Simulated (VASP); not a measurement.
**TaRu: relaxation of cell and atoms with r2SCAN**

Crystal: TaRu.

```
CELL_PARAMETERS angstrom
3.05300 0.00000 0.00000
0.00000 3.05300 0.00000
0.00000 0.00000 3.38900
ATOMIC_POSITIONS crystal
Ta 0.50000 0.50000 0.50000
Ru 0.00000 0.00000 0.00000
```

* Program: VASP 6.6.1
* Task: relaxation of cell and atoms
* Functional: r2SCAN
* Potentials or basis: VASP PAW PBE potentials, release 64 (Ta_pv, Ru_pv)
* Cutoff: 600 eV
* k mesh: 10 × 10 × 10
* Occupations: fermi-dirac, width 0.1 eV
* Spin: no spin polarisation
* Dipole correction: no
* Further INCAR settings: ALGO = Normal; EDIFF = 1e-06; IBRION = 2; EDIFFG = -0.02; NSW = 100; ISIF = 3

- Relaxed volume: 15.79 Å³/atom
- Relaxed cell: a = 3.044 Å, b = 3.044 Å, c = 3.409 Å, α = 90.00°, β = 90.00°, γ = 90.00°
- Space group after relaxing (to 0.05 Å): P4/mmm (No. 123)
- Energy gained by relaxing: 0.4 meV/atom
- Ionic steps: 5
- Pressure after relaxing: 0.0 GPa

Step by step:
```csv
step,energy change (eV),largest force (eV/Å),pressure (GPa),volume (Å³)
1,0.0000,0.0000,-0.09,31.59
2,-0.0008,0.0000,0.29,31.55
3,-0.0008,0.0000,0.39,31.54
4,-0.0004,0.0000,-1.02,31.70
5,-0.0009,0.0000,0.01,31.58
```

Final structure:
```
CELL_PARAMETERS angstrom
3.04381 0.00000 0.00000
0.00000 3.04381 0.00000
0.00000 0.00000 3.40874
ATOMIC_POSITIONS crystal
Ta 0.50000 0.50000 0.50000
Ru 0.00000 0.00000 0.00000
```

Levels at points of the mesh, in eV from the Fermi level:
```tsv
k point	band 8	band 9	band 10	band 11	band 12	band 13	band 14	band 15	band 16
(0.00, 0.00, 0.00)	-6.12	-5.86	-2.51	-2.51	-1.57	0.49	1.99	4.54	4.59
(0.50, 0.00, 0.00)	-4.62	-3.70	-2.83	-2.17	-2.06	-1.32	-0.77	0.61	1.86
(0.50, 0.50, 0.00)	-6.15	-4.85	-4.85	0.42	1.31	1.31	1.33	3.22	4.78
(0.00, 0.00, 0.50)	-5.18	-4.02	-2.63	-1.95	-1.95	-0.93	-0.02	0.91	0.91
(0.50, 0.00, 0.50)	-6.01	-3.64	-3.56	-0.89	0.38	0.47	0.72	1.11	4.46
(0.50, 0.50, 0.50)	-3.69	-3.69	-3.38	-2.70	-2.70	-0.33	0.46	3.98	5.43
```

It took 21 min on 1 thread of Oxide Virtual Turin-like Processor, on a shared host, peak memory 0.19 GiB.

Caveat: the PAW data sets were made with another functional, which shifts forces and pressure a little; spin-orbit coupling is left out, which moves the levels of the heavy elements.
